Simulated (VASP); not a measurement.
# Ga3Ni2 (P-3m1) in VASP: further runs

The runs below take Ga3Ni2 through single point, with PBEsol.

Program: VASP 6.6.1. These are calculated values, not measurements. Logs are shortened: lines on timing, memory, paths and dates and some standing lists are left out, and cuts for length are marked.

## (1) The cell of the first run

Symmetry: P-3m1, No. 164, trigonal system. Conventional cell: a = 4.010 Å, b = 4.010 Å, c = 4.848 Å, α = 90.00°, β = 90.00°, γ = 120.00°. Within 3.2 Å of Ga (site symmetry -3m) lie 6 Ni at 2.41 Å and 6 Ga at 2.90 Å. Ga (site symmetry 3m) has 5 Ni at 2.42 to 2.55 Å and 6 Ga at 2.68 to 2.90 Å within 3.2 Å. Ni (site symmetry 3m) has 8 Ga at 2.41 to 2.55 Å and 3 Ni at 2.69 Å within 3.2 Å.

## (2) Single point, PBEsol

INCAR

```
PREC = Accurate ; ENCUT = 520
EDIFF = 1E-7 ; ISMEAR = 0
SIGMA = 0.1 ; LREAL = False
LASPH = True ; NELM = 100
ALGO = Fast ; ISIF = 2
LWAVE = False ; LCHARG = False
GGA = PS ; NBANDS = 38
```

KPOINTS

```
regular mesh
0
Gamma
  12 12 8
```

POSCAR

```
Ga3Ni2
1.0
    4.0096209670      0.0000000000      0.0000000000
   -2.0048104835      3.4724336170      0.0000000000
    0.0000000000      0.0000000000      4.8476828952
Ga Ni
3 2
Direct
    0.0000000000      0.0000000000      0.0000000000
    0.3333333333      0.6666666667      0.6401122610
    0.6666666667      0.3333333333      0.3598877390
    0.3333333333      0.6666666667      0.1414738727
    0.6666666667      0.3333333333      0.8585261273
```

Potentials or basis: VASP PAW PBE potentials, release 64 (Ga_d, Ni).

Run with:

```sh
> cat potpaw_PBE.64/Ga_d/POTCAR potpaw_PBE.64/Ni/POTCAR > POTCAR
> mpirun -np 1 vasp_std > vasp.out
```

OUTCAR:

```text
PREC = Accurate
   ENCUT = 520
   EDIFF = 1E-7
   ISMEAR = 0
   LREAL = False
   LASPH = True
   NELM = 100
   ISIF = 2
   GGA = PS

 ion  position               nearest neighbor table
   1  0.000  0.000  0.000-   4 2.41   5 2.41   5 2.41   4 2.41   5 2.41   4 2.41   2 2.90   3 2.90
                             2 2.90   3 2.90   3 2.90   2 2.90
   2  0.333  0.667  0.640-   4 2.42   4 2.43   5 2.55   5 2.55   5 2.55   3 2.68   3 2.68   3 2.68
                             1 2.90   1 2.90   1 2.90
   3  0.667  0.333  0.360-   5 2.42   5 2.43   4 2.55   4 2.55   4 2.55   2 2.68   2 2.68   2 2.68
                             1 2.90   1 2.90   1 2.90
   4  0.333  0.667  0.141-   1 2.41   1 2.41   1 2.41   2 2.42   2 2.43   3 2.55   3 2.55   3 2.55
                             5 2.69   5 2.69   5 2.69
   5  0.667  0.333  0.859-   1 2.41   1 2.41   1 2.41   3 2.42   3 2.43   2 2.55   2 2.55   2 2.55
                             4 2.69   4 2.69   4 2.69

  LATTYP: Found a hexagonal cell.
 ALAT       =     4.0096209670
 C/A-ratio  =     1.2090127558

  Lattice vectors:

 A1 = (   4.0096209670,   0.0000000000,   0.0000000000)
 A2 = (  -2.0048104835,   3.4724336170,   0.0000000000)
 A3 = (   0.0000000000,   0.0000000000,   4.8476828952)

Analysis of symmetry for initial positions (statically):
=====================================================================
 Subroutine PRICEL returns:
 Original cell was already a primitive cell.

 Routine SETGRP: Setting up the symmetry group for a
 hexagonal supercell.

 Subroutine GETGRP returns: Found 12 space group operations
 (whereof 12 operations were pure point group operations)
 out of a pool of 24 trial point group operations.

The static configuration has the point symmetry D_3d.

Analysis of symmetry for dynamics (positions and initial velocities):
=====================================================================
 Subroutine PRICEL returns:
 Original cell was already a primitive cell.

 Routine SETGRP: Setting up the symmetry group for a
 hexagonal supercell.

 Subroutine GETGRP returns: Found 12 space group operations
 (whereof 12 operations were pure point group operations)
 out of a pool of 24 trial point group operations.

The dynamic configuration has the point symmetry D_3d.

 Subroutine INISYM returns: Found 12 space group operations
 (whereof 12 operations are pure point group operations),
 and found     1 'primitive' translations

----------------------------------------------------------------------------------------
[... 97 lines left out ...]
   ENCUT  =  520.0 eV  38.22 Ry    6.18 a.u.   7.46  7.46  9.01*2*pi/ulx,y,z
   NELM   =    100;   NELMIN=  2; NELMDL= -5     # of ELM steps
   EDIFF  = 0.1E-06   stopping-criterion for ELM
   LREAL  =      F    real-space projection
   EDIFFG = 0.1E-05   stopping-criterion for IOM
   NSW    =      0    number of steps for IOM
   IBRION =     -1    ionic relax: 0-MD 1-quasi-New 2-CG
   NFREE  =      0    steps in history (QN), initial steepest desc. (CG)
   ISIF   =      2    stress and relaxation
   ISYM   =      2    0-nonsym 1-usesym 2-fastsym
   POTIM  = 0.5000    time-step for ionic-motion
   TEBEG  =    0.0;   TEEND  =   0.0 temperature during run
   PSTRESS=    0.0 pullay stress
   NELECT =      59.0000    total number of electrons
   NUPDOWN=      -1.0000    fix difference up-down
   EMIN   =  10.00;   EMAX   =-10.00  energy-range for DOS
   EFERMI =   0.00;   METHOD = LEGACY
   ISMEAR =     0;   SIGMA  =   0.10  broadening in eV -4-tet -1-fermi 0-gaus
   EFERMI_NEDOS =   21; number of points for ismear=-14 and -15
   IALGO  =     68    algorithm
   IMIX   =      4    mixing-type and parameters
     AMIX     =   0.40;   BMIX     =  1.00
     AMIX_MAG =   1.60;   BMIX_MAG =  1.00
  volume/ion in A,a.u.               =      13.50        91.10
  Fermi-wavevector in a.u.,A,eV,Ry     =   1.565315  2.958016 33.337134  2.450210
  Thomas-Fermi vector in A             =   2.667809
   LORBIT       =      0    0 simple, 1 ext, 2 COOP (PROOUT), +10 PAW based schemes
   GGA     = PS    functional components
   LHFCALC =     F    Hartree Fock is set to
   AEXX    =    0.0000 exact exchange contribution
   IVDW    =     0    specifies the selected vdW correction
   LEPSILON=     F    determine dielectric tensor
   LRPA    =     F    only Hartree local field effects (RPA)
 non-spin polarized calculation
 RMM-DIIS sequential band-by-band and
 Gauss-broadening in eV      SIGMA  =   0.10
  energy-cutoff  :      520.00
  volume of cell :       67.49
 maximum number of plane-waves:      1849
 NGX is ok and might be reduce to    30
   NGX = 15   NGY = 15   NGZ = 19

 number of electron      58.9999980 magnetization

 Free energy of the ion-electron system (eV)
  ---------------------------------------------------
  ext. energy  EPLUGINS =         0.00000000
  ---------------------------------------------------
  free energy    TOTEN  =       -24.61749375 eV

  energy without entropy =      -24.60917267  energy(sigma->0) =      -24.61333321

 E-fermi :   7.8877     XC(G=0): -12.5273

 val. band max:        7.8800481036   @ k =   0.3333  -0.0000   0.3750
 cond. band min:       7.8936225382   @ k =   0.1667   0.1667   0.3750
 fundamental gap:      0.0135744346
 Fermi energy:         7.8876533701

 k-point     1 :       0.0000    0.0000    0.0000
  band No.  band energies     occupation
      1      -7.1479      2.00000
      2      -7.1479      2.00000
      3      -7.0029      2.00000
      4      -6.9817      2.00000
      5      -6.9677      2.00000
      6      -6.9677      2.00000
[... 973 lines left out ...]
     37      13.8765      0.00000
     38      14.3952      0.00000

 [... further k-points ...]
[... 5 lines left out ...]
  --------------------------------------------------------------------------------------
  -------------------------------------------------------------------------------------
  Total        0.0467293      0.0467293      0.0797638      0.0000000      0.0000000      0.0000000
  in kB        1.1092462      1.1092462      1.8934123      0.0000000      0.0000000      0.0000000
  external PRESSURE =       1.3706349 kB  Pullay stress =       0.0000000 kB

 VOLUME and BASIS-vectors are now :
 -----------------------------------------------------------------------------
  energy-cutoff  :      520.00
  volume of cell :       67.49
      direct lattice vectors                 reciprocal lattice vectors
     4.009620967  0.000000000  0.000000000     0.249400132  0.143991234  0.000000000
    -2.004810484  3.472433617  0.000000000     0.000000000  0.287982467  0.000000000
     0.000000000  0.000000000  4.847682895     0.000000000  0.000000000  0.206284120

 POSITION                                       TOTAL-FORCE (eV/Angst)
 -----------------------------------------------------------------------------------
      0.00000      0.00000      0.00000         0.000000      0.000000      0.000000
     -0.00000      2.31496      3.10306        -0.000000      0.000000     -0.003323
      2.00481      1.15748      1.74462         0.000000     -0.000000      0.003323
     -0.00000      2.31496      0.68582         0.000000      0.000000      0.012625
      2.00481      1.15748      4.16186         0.000000      0.000000     -0.012625
 -----------------------------------------------------------------------------------
    total drift:                               -0.000000      0.000000      0.000000

  FREE ENERGIE OF THE ION-ELECTRON SYSTEM (eV)
  ---------------------------------------------------
  free  energy   TOTEN  =       -24.6174937548 eV

  energy  without entropy=      -24.6091726654  energy(sigma->0) =      -24.61333321
```

Run time: 7.3 min. Hardware: 1 thread of Intel Xeon 6975P-C (Granite Rapids), shared host; peak memory 0.37 GiB.

What came out:

```yaml
Free_energy: -24.6175 eV
Pressure: 0.1 GPa
Largest_force: 0.013 eV/Å
Band_gap_on_the_k_mesh: zero (an odd number of electrons rules out a gap without spin polarisation)
```

Forces on the atoms (eV/Å):
```
Ga   0.000  0.000  0.000
Ga   0.000  0.000 -0.003
Ga   0.000  0.000  0.003
Ni   0.000  0.000  0.013
Ni   0.000  0.000 -0.013
```

Caveat: the PAW data sets were made with another functional, which shifts forces and pressure a little.

## (3) Single point, PBEsol (13.90 Å³/atom)

This run uses another cell than the first one, of 13.90 Å³/atom.

INCAR

```
SYSTEM = Ga3Ni2
PREC     = Accurate       ! precision mode
ENCUT    = 520            ! plane-wave cutoff, eV
EDIFF    = 1E-7           ! SCF threshold, eV
ISMEAR   = 0              ! smearing method
SIGMA    = 0.1            ! smearing width, eV
LREAL    = .FALSE.        ! projectors in reciprocal space
LASPH    = .TRUE.         ! aspherical terms in the spheres
NELM     = 100            ! most SCF steps
ALGO     = Fast           ! electronic algorithm
ISIF     = 2              ! what is computed and relaxed
LWAVE    = .FALSE.        ! write WAVECAR
LCHARG   = .TRUE.         ! write CHGCAR
GGA      = PS             ! functional
LELF     = .TRUE.         ! ELF
LVHAR    = .TRUE.       
NBANDS   = 38             ! bands
```

KPOINTS

```
Automatic mesh
0
G
  12 12 8
  0 0 0
```

POSCAR

```
Ga3Ni2
1.0
    4.0525661244      0.0000000000      0.0000000000
   -2.0262830622      3.5096252143      0.0000000000
    0.0000000000      0.0000000000      4.8878497672
Ga Ni
3 2
Direct
    0.0000000000      0.0000000000      0.0000000000
    0.3333333333      0.6666666667      0.6402816354
    0.6666666667      0.3333333333      0.3597183646
    0.3333333333      0.6666666667      0.1404930745
    0.6666666667      0.3333333333      0.8595069255
```

Potentials or basis: VASP PAW PBE potentials, release 64 (Ga_d, Ni).

Run with:

```sh
> cat potpaw_PBE.64/Ga_d/POTCAR potpaw_PBE.64/Ni/POTCAR > POTCAR
> mpirun -np 1 vasp_std > vasp.out
```

OUTCAR:

```text
SYSTEM = Ga3Ni2
   PREC = Accurate
   ENCUT = 520
   EDIFF = 1E-7
   ISMEAR = 0
   LREAL = .FALSE.
   LASPH = .TRUE.
   NELM = 100
   ISIF = 2
   GGA = PS

 ion  position               nearest neighbor table
   1  0.000  0.000  0.000-   4 2.44   5 2.44   5 2.44   4 2.44   5 2.44   4 2.44
   2  0.333  0.667  0.640-   4 2.44   4 2.44   5 2.57   5 2.57   5 2.57   3 2.71   3 2.71   3 2.71

   3  0.667  0.333  0.360-   5 2.44   5 2.44   4 2.57   4 2.57   4 2.57   2 2.71   2 2.71   2 2.71

   4  0.333  0.667  0.140-   1 2.44   1 2.44   1 2.44   2 2.44   2 2.44   3 2.57   3 2.57   3 2.57
                             5 2.71   5 2.71   5 2.71
   5  0.667  0.333  0.860-   1 2.44   1 2.44   1 2.44   3 2.44   3 2.44   2 2.57   2 2.57   2 2.57
                             4 2.71   4 2.71   4 2.71

  LATTYP: Found a hexagonal cell.
 ALAT       =     4.0525661244
 C/A-ratio  =     1.2061122798

  Lattice vectors:

 A1 = (   4.0525661244,   0.0000000000,   0.0000000000)
 A2 = (  -2.0262830622,   3.5096252143,   0.0000000000)
 A3 = (   0.0000000000,   0.0000000000,   4.8878497672)

Analysis of symmetry for initial positions (statically):
=====================================================================
 Subroutine PRICEL returns:
 Original cell was already a primitive cell.

 Routine SETGRP: Setting up the symmetry group for a
 hexagonal supercell.

 Subroutine GETGRP returns: Found 12 space group operations
 (whereof 12 operations were pure point group operations)
 out of a pool of 24 trial point group operations.

The static configuration has the point symmetry D_3d.

Analysis of symmetry for dynamics (positions and initial velocities):
=====================================================================
 Subroutine PRICEL returns:
 Original cell was already a primitive cell.

 Routine SETGRP: Setting up the symmetry group for a
 hexagonal supercell.

[... 124 lines left out ...]
   EFERMI =   0.00;   METHOD = LEGACY
   ISMEAR =     0;   SIGMA  =   0.10  broadening in eV -4-tet -1-fermi 0-gaus
   EFERMI_NEDOS =   21; number of points for ismear=-14 and -15
   IALGO  =     68    algorithm
   IMIX   =      4    mixing-type and parameters
     AMIX     =   0.40;   BMIX     =  1.00
     AMIX_MAG =   1.60;   BMIX_MAG =  1.00
  volume/ion in A,a.u.               =      13.90        93.83
  Fermi-wavevector in a.u.,A,eV,Ry     =   1.549968  2.929014 32.686628  2.402399
  Thomas-Fermi vector in A             =   2.654698
   LORBIT       =      0    0 simple, 1 ext, 2 COOP (PROOUT), +10 PAW based schemes
   GGA     = PS    functional components
   LHFCALC =     F    Hartree Fock is set to
   AEXX    =    0.0000 exact exchange contribution
   IVDW    =     0    specifies the selected vdW correction
   LEPSILON=     F    determine dielectric tensor
   LRPA    =     F    only Hartree local field effects (RPA)
 non-spin polarized calculation
 RMM-DIIS sequential band-by-band and
 Gauss-broadening in eV      SIGMA  =   0.10
  energy-cutoff  :      520.00
  volume of cell :       69.52
 maximum number of plane-waves:      1892
   NGX = 15   NGY = 15   NGZ = 19

 number of electron      59.0000004 magnetization

 Free energy of the ion-electron system (eV)
  ---------------------------------------------------
  ext. energy  EPLUGINS =         0.00000000
  ---------------------------------------------------
  free energy    TOTEN  =       -24.59432006 eV

  energy without entropy =      -24.58587466  energy(sigma->0) =      -24.59009736

 E-fermi :   7.5375     XC(G=0): -12.3621

 val. band max:        7.5286831117   @ k =   0.2500   0.0833   0.3750
 cond. band min:       7.5403065415   @ k =   0.3333  -0.0000   0.3750
 fundamental gap:      0.0116234298
 Fermi energy:         7.5375485407

 k-point     1 :       0.0000    0.0000    0.0000
  band No.  band energies     occupation
      1      -7.4478      2.00000
      2      -7.4478      2.00000
      3      -7.3165      2.00000
      4      -7.2887      2.00000
      5      -7.2801      2.00000
      6      -7.2801      2.00000
[... 973 lines left out ...]
     37      13.3877      0.00000
     38      13.8701      0.00000

 [... further k-points ...]
[... 5 lines left out ...]
  --------------------------------------------------------------------------------------
  -------------------------------------------------------------------------------------
  Total       -1.6654464     -1.6654464     -1.6373234      0.0000000     -0.0000000      0.0000000
  in kB      -38.3824355    -38.3824355    -37.7343049      0.0000000     -0.0000000      0.0000000
  external PRESSURE =     -38.1663920 kB  Pullay stress =       0.0000000 kB

 VOLUME and BASIS-vectors are now :
 -----------------------------------------------------------------------------
  energy-cutoff  :      520.00
  volume of cell :       69.52
      direct lattice vectors                 reciprocal lattice vectors
     4.052566124  0.000000000  0.000000000     0.246757232  0.142465354  0.000000000
    -2.026283062  3.509625214  0.000000000     0.000000000  0.284930709  0.000000000
     0.000000000  0.000000000  4.887849767     0.000000000  0.000000000  0.204588939

 POSITION                                       TOTAL-FORCE (eV/Angst)
 -----------------------------------------------------------------------------------
      0.00000      0.00000      0.00000        -0.000000      0.000000     -0.000000
     -0.00000      2.33975      3.12960         0.000000      0.000000     -0.006099
      2.02628      1.16988      1.75825        -0.000000      0.000000      0.006099
     -0.00000      2.33975      0.68671         0.000000     -0.000000      0.008606
      2.02628      1.16988      4.20114        -0.000000      0.000000     -0.008606
 -----------------------------------------------------------------------------------
    total drift:                               -0.000000      0.000000      0.000000

  FREE ENERGIE OF THE ION-ELECTRON SYSTEM (eV)
  ---------------------------------------------------
  free  energy   TOTEN  =       -24.5943200607 eV

  energy  without entropy=      -24.5858746629  energy(sigma->0) =      -24.59009736
```

Wall time 6.4 min (1 thread of Intel Xeon 6975P-C (Granite Rapids), shared host); peak memory 0.38 GiB.

Results:

* Free energy: -24.5943 eV
* Pressure: -3.8 GPa
* Largest force: 0.009 eV/Å
* Band gap on the k mesh: zero (an odd number of electrons rules out a gap without spin polarisation)

Forces on the atoms (eV/Å):
```
Ga   0.000  0.000  0.000
Ga   0.000  0.000 -0.006
Ga   0.000  0.000  0.006
Ni   0.000  0.000  0.009
Ni   0.000  0.000 -0.009
```

Caveat: the cell stands under tension; the PAW data sets were made with another functional, which shifts forces and pressure a little.

## (4) Single point, PBEsol (14.31 Å³/atom)

This run uses another cell than the first one, of 14.31 Å³/atom.

INCAR

```
SYSTEM = Ga3Ni2
ALGO = Fast ; EDIFF = 1E-6
ENCUT = 520 ; GGA = PS
ISIF = 2 ; ISMEAR = 0
LASPH = .TRUE. ; LCHARG = .FALSE.
LREAL = .FALSE. ; LWAVE = .FALSE.
NBANDS = 38 ; NELM = 80
PREC = Accurate ; SIGMA = 0.1
```

KPOINTS

```
k-points
0
G
  12 12 8
  0 0 0
```

POSCAR

```
Ga3Ni2
1.0
    4.0949980766      0.0000000000      0.0000000000
   -2.0474990383      3.5463723628      0.0000000000
    0.0000000000      0.0000000000      4.9265092772
Ga Ni
3 2
Direct
    0.0000000000      0.0000000000      0.0000000000
    0.3333333333      0.6666666667      0.6403273922
    0.6666666667      0.3333333333      0.3596726078
    0.3333333333      0.6666666667      0.1392601666
    0.6666666667      0.3333333333      0.8607398334
```

Run with:

```sh
> cat potpaw_PBE.64/Ga_d/POTCAR potpaw_PBE.64/Ni/POTCAR > POTCAR
> mpirun -np 1 vasp_std > vasp.out
```

It took 5.3 min on 1 thread of Intel Xeon 6975P-C (Granite Rapids), shared host; peak memory 0.39 GiB.

Results (log left out):

```
Free energy            : -24.5258 eV
Pressure               : -6.9 GPa
Largest force          : 0.010 eV/Å
Band gap on the k mesh : zero (an odd number of electrons rules out a gap without spin polarisation)
```

Forces in eV/Å, atoms in the order of the input:
```
Ga   0.000  0.000  0.000
Ga   0.000  0.000 -0.004
Ga   0.000  0.000  0.004
Ni   0.000  0.000  0.010
Ni   0.000  0.000 -0.010
```

Levels at points of the mesh, in eV from the Fermi level:
```
           k point  band 27  band 28  band 29  band 30  band 31  band 32  band 33  band 34
(0.00, 0.00, 0.00)    -1.28    -0.97     1.39     1.39     2.86     2.87     3.18     3.18
(0.50, 0.00, 0.00)    -1.64    -1.33    -1.32    -1.24     0.91     1.18     3.09     5.21
(0.00, 0.00, 0.50)    -1.52     1.26     2.66     2.66     3.46     3.85     3.85     3.86
(0.50, 0.00, 0.50)    -1.47    -1.42    -0.97    -0.20     1.42     1.60     2.56     6.52
```

Caveat: the cell stands under tension; the PAW data sets were made with another functional, which shifts forces and pressure a little. Spin polarisation is off, so any magnetic state and its effect on volume and gap are missing.

## (5) Overview

| cell | further INCAR settings | gap on the mesh (eV) | pressure (GPa) | largest force (eV/Å) |
| --- | --- | --- | --- | --- |
| a = 4.010, b = 4.010, c = 4.848 Å, angles 90.0, 90.0, 120.0°, 5 atoms, atomic positions A | ALGO = Fast; EDIFF = 1e-07; NBANDS = 38 | none | 0.1 | 0.01 |
| a = 4.053, b = 4.053, c = 4.888 Å, angles 90.0, 90.0, 120.0°, 5 atoms, atomic positions B | ALGO = Fast; EDIFF = 1e-07; NBANDS = 38 | none | -3.8 | 0.01 |
| a = 4.095, b = 4.095, c = 4.927 Å, angles 90.0, 90.0, 120.0°, 5 atoms, atomic positions C | ALGO = Fast; EDIFF = 1e-06; NBANDS = 38 | none | -6.9 | 0.01 |

Alike in all rows: task single point; level PBEsol; potentials or basis VASP PAW PBE potentials, release 64 (Ga_d, Ni); no spin polarisation; k mesh 12 × 12 × 8; cutoff (eV) 520; smearing gaussian 0.1 eV.

Caveats: the PAW data sets were made with another functional, which shifts forces and pressure a little; the cell stands under tension (at least some runs).

Absolute energies hang on the potentials; compare differences alone.
